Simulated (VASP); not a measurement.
# RbBr (Fm-3m) in VASP: single point with PBE

Aim: the single point of RbBr with PBE.

Program: VASP 6.6.1. These are calculated values, not measurements. Logs are shortened: lines on timing, memory, paths and dates and some standing lists are left out, and cuts for length are marked.

**1. The cell of the first run**

It takes space group Fm-3m (No. 225, cubic). The conventional cell has a = 6.714 Å, b = 6.714 Å, c = 6.714 Å, α = 90.00°, β = 90.00°, γ = 90.00°. Within 4.4 Å of Rb (site symmetry m-3m) lie 6 Br at 3.36 Å. Br (site symmetry m-3m) has 6 Rb at 3.36 Å within 4.4 Å.

**2. Single point, PBE**

File INCAR:

```
ALGO     = Normal         # electronic algorithm
EDIFF    = 1E-6           # SCF threshold, eV
ENCUT    = 520            # plane-wave cutoff, eV
GGA      = PE             # functional
ISIF     = 2              # what is computed and relaxed
ISMEAR   = 0              # smearing method
LASPH    = True           # aspherical terms in the spheres
LCHARG   = False          # write CHGCAR
LREAL    = False          # projectors in reciprocal space
LWAVE    = False          # write WAVECAR
NBANDS   = 15             # bands
NELM     = 100            # most SCF steps
PREC     = Accurate       # precision mode
SIGMA    = 0.01           # smearing width, eV
```

File KPOINTS:

```
k-points
0
Gamma
  6 6 6
```

File POSCAR:

```
RbBr
1.0
    0.0000000000      3.3570415946      3.3570415946
    3.3570415946      0.0000000000      3.3570415946
    3.3570415946      3.3570415946      0.0000000000
Rb Br
1 1
Direct
    0.0000000000      0.0000000000      0.0000000000
    0.5000000000      0.5000000000      0.5000000000
```

Potentials or basis: VASP PAW PBE potentials, release 64 (Rb_sv, Br).

Command:

```bash
$ cat potpaw_PBE.64/Rb_sv/POTCAR potpaw_PBE.64/Br/POTCAR > POTCAR
$ mpirun -np 1 vasp_std > vasp.out
```

OUTCAR:

```text
EDIFF = 1E-6
   ENCUT = 520
   GGA = PE
   ISIF = 2
   ISMEAR = 0
   LASPH = True
   LREAL = False
   NELM = 100
   PREC = Accurate

 ion  position               nearest neighbor table
   1  0.000  0.000  0.000-   2 3.36   2 3.36   2 3.36   2 3.36   2 3.36   2 3.36
   2  0.500  0.500  0.500-   1 3.36   1 3.36   1 3.36   1 3.36   1 3.36   1 3.36

  LATTYP: Found a face centered cubic cell.
 ALAT       =     6.7140831892

  Lattice vectors:

 A1 = (   0.0000000000,   3.3570415946,   3.3570415946)
 A2 = (   3.3570415946,   0.0000000000,   3.3570415946)
 A3 = (   3.3570415946,   3.3570415946,   0.0000000000)

Analysis of symmetry for initial positions (statically):
=====================================================================
 Subroutine PRICEL returns:
 Original cell was already a primitive cell.

 Routine SETGRP: Setting up the symmetry group for a
 face centered cubic supercell.

 Subroutine GETGRP returns: Found 48 space group operations
 (whereof 48 operations were pure point group operations)
 out of a pool of 48 trial point group operations.

The static configuration has the point symmetry O_h .

Analysis of symmetry for dynamics (positions and initial velocities):
=====================================================================
 Subroutine PRICEL returns:
 Original cell was already a primitive cell.

 Routine SETGRP: Setting up the symmetry group for a
 face centered cubic supercell.

 Subroutine GETGRP returns: Found 48 space group operations
 (whereof 48 operations were pure point group operations)
 out of a pool of 48 trial point group operations.

The dynamic configuration has the point symmetry O_h .

 Subroutine INISYM returns: Found 48 space group operations
 (whereof 48 operations are pure point group operations),
 and found     1 'primitive' translations

----------------------------------------------------------------------------------------

                                     Primitive cell

  volume of cell :      75.6659

  direct lattice vectors                    reciprocal lattice vectors
     0.000000000  3.357041595  3.357041595    -0.148940663  0.148940663  0.148940663
     3.357041595  0.000000000  3.357041595     0.148940663 -0.148940663  0.148940663
     3.357041595  3.357041595  0.000000000     0.148940663  0.148940663 -0.148940663

  length of vectors
     4.747573753  4.747573753  4.747573753     0.257972795  0.257972795  0.257972795

  position of ions in fractional coordinates (direct lattice)
     0.000000000  0.000000000  0.000000000
     0.500000000  0.500000000  0.500000000

  ion indices of the primitive-cell ions
   primitive index   ion index
                 1           1
                 2           2

----------------------------------------------------------------------------------------

 KPOINTS: k-points

Automatic generation of k-mesh.
 Grid dimensions read from file:
 generate k-points for:    6    6    6

 Generating k-lattice:

  Cartesian coordinates                     Fractional coordinates (reciprocal lattice)
    -0.024823444  0.024823444  0.024823444     0.166666667  0.000000000  0.000000000
     0.024823444 -0.024823444  0.024823444     0.000000000  0.166666667  0.000000000
     0.024823444  0.024823444 -0.024823444     0.000000000  0.000000000  0.166666667

  Length of vectors
     0.042995466  0.042995466  0.042995466

  Shift w.r.t. Gamma in fractional coordinates (k-lattice)
     0.000000000  0.000000000  0.000000000

 Subroutine IBZKPT returns following result:
 ===========================================

 Found     16 irreducible k-points:

 Following reciprocal coordinates:
            Coordinates               Weight
  0.000000  0.000000  0.000000      1.000000
  0.166667  0.000000  0.000000      8.000000
  0.333333  0.000000  0.000000      8.000000
  0.500000  0.000000  0.000000      4.000000
  0.166667  0.166667  0.000000      6.000000
  0.333333  0.166667  0.000000     24.000000
[... 8 lines left out ...]
 -0.333333  0.333333  0.166667     24.000000
 -0.333333  0.500000  0.166667     12.000000
   k-points           NKPTS =     16   k-points in BZ     NKDIM =     16   number of bands    NBANDS=     15
   number of dos      NEDOS =    301   number of ions     NIONS =      2
   total plane-waves  NPLWV =  46656
   dimension x,y,z NGX =    36 NGY =   36 NGZ =   36
   dimension x,y,z NGXF=    72 NGYF=   72 NGZF=   72
   ions per type =               1   1
   NGX,Y,Z   is equivalent  to a cutoff of  12.61, 12.61, 12.61 a.u.
   NGXF,Y,Z  is equivalent  to a cutoff of  25.21, 25.21, 25.21 a.u.
 SYSTEM =  unknown system
   PREC   = accura    normal or accurate (medium, high low for compatibility)
   ISTART =      0    job   : 0-new  1-cont  2-samecut
   ICHARG =      2    charge: 1-file 2-atom 10-const
   ISPIN  =      1    spin polarized calculation?
   LNONCOLLINEAR =      F non collinear calculations
   LSORBIT =      F    spin-orbit coupling
   LASPH  =      T    aspherical Exc in radial PAW
   ENCUT  =  520.0 eV  38.22 Ry    6.18 a.u.   8.83  8.83  8.83*2*pi/ulx,y,z
   NELM   =    100;   NELMIN=  2; NELMDL= -5     # of ELM steps
   EDIFF  = 0.1E-05   stopping-criterion for ELM
   LREAL  =      F    real-space projection
   EDIFFG = 0.1E-04   stopping-criterion for IOM
   NSW    =      0    number of steps for IOM
   IBRION =     -1    ionic relax: 0-MD 1-quasi-New 2-CG
   NFREE  =      0    steps in history (QN), initial steepest desc. (CG)
   ISIF   =      2    stress and relaxation
   ISYM   =      2    0-nonsym 1-usesym 2-fastsym
   POTIM  = 0.5000    time-step for ionic-motion
   TEBEG  =    0.0;   TEEND  =   0.0 temperature during run
   PSTRESS=    0.0 pullay stress
   NELECT =      16.0000    total number of electrons
   NUPDOWN=      -1.0000    fix difference up-down
   EMIN   =  10.00;   EMAX   =-10.00  energy-range for DOS
   EFERMI =   0.00;   METHOD = LEGACY
   ISMEAR =     0;   SIGMA  =   0.01  broadening in eV -4-tet -1-fermi 0-gaus
   EFERMI_NEDOS =   21; number of points for ismear=-14 and -15
   IALGO  =     38    algorithm
   IMIX   =      4    mixing-type and parameters
     AMIX     =   0.40;   BMIX     =  1.00
     AMIX_MAG =   1.60;   BMIX_MAG =  1.00
  volume/ion in A,a.u.               =      37.83       255.31
  Fermi-wavevector in a.u.,A,eV,Ry     =   0.975322  1.843092 12.942588  0.951253
  Thomas-Fermi vector in A             =   2.105852
   LORBIT       =      0    0 simple, 1 ext, 2 COOP (PROOUT), +10 PAW based schemes
   GGA     = PE    functional components
   LHFCALC =     F    Hartree Fock is set to
   AEXX    =    0.0000 exact exchange contribution
   IVDW    =     0    specifies the selected vdW correction
   LEPSILON=     F    determine dielectric tensor
   LRPA    =     F    only Hartree local field effects (RPA)
 non-spin polarized calculation
 Gauss-broadening in eV      SIGMA  =   0.01
  energy-cutoff  :      520.00
  volume of cell :       75.67
 maximum number of plane-waves:      2085
   NGX = 17   NGY = 17   NGZ = 17

 number of electron      16.0000002 magnetization

 Free energy of the ion-electron system (eV)
  ---------------------------------------------------
  ext. energy  EPLUGINS =         0.00000000
  ---------------------------------------------------
  free energy    TOTEN  =        -6.04919011 eV

  energy without entropy =       -6.04919011  energy(sigma->0) =       -6.04919011

 E-fermi :  -1.3502     XC(G=0):  -7.4823

 val. band max:       -1.5048818449   @ k =   0.0000   0.0000   0.0000
 cond. band min:       3.0201243177   @ k =   0.0000   0.0000   0.0000
 fundamental gap:      4.5250061627
 Fermi energy:        -1.3502285373

 k-point     1 :       0.0000    0.0000    0.0000
  band No.  band energies     occupation
      1     -25.7967      2.00000
      2     -13.7522      2.00000
      3      -9.8789      2.00000
      4      -9.8789      2.00000
      5      -9.8789      2.00000
      6      -1.5049      2.00000
      7      -1.5049      2.00000
      8      -1.5049      2.00000
      9       3.0201      0.00000
     10       5.7828      0.00000
     11       5.7828      0.00000
     12       5.7828      0.00000
     13       6.7159      0.00000
     14       6.7159      0.00000
     15       9.6271      0.00000

 k-point     2 :       0.1667    0.0000    0.0000
  band No.  band energies     occupation
      1     -25.7934      2.00000
      2     -13.7675      2.00000
      3      -9.8809      2.00000
      4      -9.8809      2.00000
      5      -9.8614      2.00000
      6      -1.8452      2.00000
      7      -1.6169      2.00000
      8      -1.6169      2.00000
      9       3.7029      0.00000
     10       5.6619      0.00000
     11       6.1323      0.00000
     12       6.1323      0.00000
     13       7.1670      0.00000
     14       7.1670      0.00000
     15      10.6773      0.00000

 k-point     3 :       0.3333    0.0000    0.0000
  band No.  band energies     occupation
      1     -25.7868      2.00000
      2     -13.7977      2.00000
      3      -9.8849      2.00000
      4      -9.8849      2.00000
      5      -9.8268      2.00000
      6      -2.3810      2.00000
      7      -1.8245      2.00000
      8      -1.8245      2.00000
      9       4.9589      0.00000
     10       5.9216      0.00000
     11       7.1082      0.00000
     12       7.1082      0.00000
     13       8.2911      0.00000
     14       8.2911      0.00000
     15      10.4495      0.00000

 k-point     4 :       0.5000    0.0000    0.0000
  band No.  band energies     occupation
      1     -25.7834      2.00000
      2     -13.8126      2.00000
      3      -9.8868      2.00000
      4      -9.8868      2.00000
      5      -9.8095      2.00000
      6      -2.6058      2.00000
      7      -1.9214      2.00000
      8      -1.9214      2.00000
      9       5.4672      0.00000
     10       6.4256      0.00000
     11       8.1680      0.00000
     12       8.1680      0.00000
     13       8.8598      0.00000
     14       8.8598      0.00000
     15       9.8435      0.00000
[... 163 lines left out ...]
 k-point    14 :       0.5000    0.3333    0.1667
  band No.  band energies     occupation
      1     -25.7827      2.00000
      2     -13.7567      2.00000
      3      -9.9798      2.00000
      4      -9.9476      2.00000
      5      -9.8666      2.00000
      6      -2.2582      2.00000
      7      -1.8654      2.00000
      8      -1.7437      2.00000
      9       5.0456      0.00000
     10       5.6089      0.00000
     11       7.4764      0.00000
     12       8.1172      0.00000
     13       8.3440      0.00000
     14       8.6579      0.00000
     15       9.7649      0.00000

 k-point    15 :      -0.3333    0.3333    0.1667
  band No.  band energies     occupation
      1     -25.7806      2.00000
      2     -13.7486      2.00000
      3     -10.0039      2.00000
      4      -9.9922      2.00000
      5      -9.8512      2.00000
      6      -2.2158      2.00000
      7      -1.8799      2.00000
      8      -1.8682      2.00000
      9       5.6153      0.00000
     10       5.8287      0.00000
     11       7.3187      0.00000
     12       7.5426      0.00000
     13       8.9251      0.00000
     14       9.6956      0.00000
     15       9.8172      0.00000

 k-point    16 :      -0.3333    0.5000    0.1667
  band No.  band energies     occupation
      1     -25.7797      2.00000
      2     -13.7177      2.00000
      3     -10.0768      2.00000
      4     -10.0061      2.00000
      5      -9.8813      2.00000
      6      -1.9693      2.00000
      7      -1.9359      2.00000
      8      -1.7780      2.00000
      9       4.7932      0.00000
     10       6.6276      0.00000
     11       6.6301      0.00000
     12       7.6881      0.00000
     13       8.6967      0.00000
     14       9.6055      0.00000
     15      10.1838      0.00000

------------------------ aborting loop because EDIFF is reached ----------------------------------------

  FORCE on cell =-STRESS in cart. coord.  units (eV):
  Direction    XX          YY          ZZ          XY          YZ          ZX
  --------------------------------------------------------------------------------------
  -------------------------------------------------------------------------------------
  Total        1.0509442      1.0509442      1.0509442      0.0000000      0.0000000     -0.0000000
  in kB       22.2530784     22.2530784     22.2530784      0.0000000      0.0000000     -0.0000000
  external PRESSURE =      22.2530784 kB  Pullay stress =       0.0000000 kB

 VOLUME and BASIS-vectors are now :
 -----------------------------------------------------------------------------
  energy-cutoff  :      520.00
  volume of cell :       75.67
      direct lattice vectors                 reciprocal lattice vectors
     0.000000000  3.357041595  3.357041595    -0.148940663  0.148940663  0.148940663
     3.357041595  0.000000000  3.357041595     0.148940663 -0.148940663  0.148940663
     3.357041595  3.357041595  0.000000000     0.148940663  0.148940663 -0.148940663

 POSITION                                       TOTAL-FORCE (eV/Angst)
 -----------------------------------------------------------------------------------
      0.00000      0.00000      0.00000        -0.000000      0.000000     -0.000000
      3.35704      3.35704      3.35704         0.000000      0.000000      0.000000
 -----------------------------------------------------------------------------------
    total drift:                                0.000000      0.000000      0.000000

  FREE ENERGIE OF THE ION-ELECTRON SYSTEM (eV)
  ---------------------------------------------------
  free  energy   TOTEN  =        -6.0491901143 eV

  energy  without entropy=       -6.0491901143  energy(sigma->0) =       -6.04919011
```

It took 17 s on 1 thread of Intel Xeon Platinum 8259CL at 2.50GHz (Skylake/Cascade Lake), shared host; peak memory 0.21 GiB.

Results:

```yaml
Free_energy: -6.0492 eV
Pressure: 2.2 GPa
Band_gap_on_the_k_mesh: 4.53 eV
```
